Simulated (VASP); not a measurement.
Here is a VASP 6.6.1 calculation.

Contents of INCAR:

```
SYSTEM = NaCu4Sb2
  PREC = Accurate
  ENCUT = 520
  EDIFF = 1E-7
  ISMEAR = -1
  SIGMA = 0.05
  LREAL = .FALSE.
  LASPH = .TRUE.
  NELM = 60
  ALGO = Normal
  ISIF = 2
  LWAVE = .FALSE.
  LCHARG = .FALSE.
  GGA = PE
  NBANDS = 40
```

Contents of KPOINTS:

```
Automatic mesh
0
G
  7 7 7
  0 0 0
```

Contents of POSCAR:

```
NaCu4Sb2
1.0
    2.1191234824      1.2234765130      8.4326832755
   -2.1191234824      1.2234765130      8.4326832755
    0.0000000000     -2.4469530260      8.4326832755
Sb Cu Na
2 4 1
Direct
    0.2533020000      0.2435360000      0.2487120000
    0.7473130000      0.7623540000      0.7414390000
    0.4522360000      0.4367410000      0.4641000000
    0.5432290000      0.5465160000      0.5619350000
    0.1448250000      0.1470260000      0.1416940000
    0.8379210000      0.8751390000      0.8547770000
   -0.0090860000      0.0060400000      0.0005180000
```

Potentials or basis: VASP PAW PBE potentials, release 64 (Sb, Cu, Na_pv).

Run with:

```bash
$ cat potpaw_PBE.64/Sb/POTCAR potpaw_PBE.64/Cu/POTCAR potpaw_PBE.64/Na_pv/POTCAR > POTCAR
$ mpirun -np 1 vasp_std > vasp.out
```

Estimate the largest force.

0.675 eV/Å.

Estimate the pressure.

3.2 GPa.

Stress tensor (GPa, compression positive):
```
 3.46 -0.56 -0.66
-0.56  3.17  0.13
-0.66  0.13  2.92
```

The run has no spin-orbit coupling, so splittings on Sb are missing.

The PBE single point behind this (7 atoms in its input) took 68 min of wall time on one MPI rank of Intel Xeon Platinum 8488C (Sapphire Rapids). The host was shared, so the time is rough.
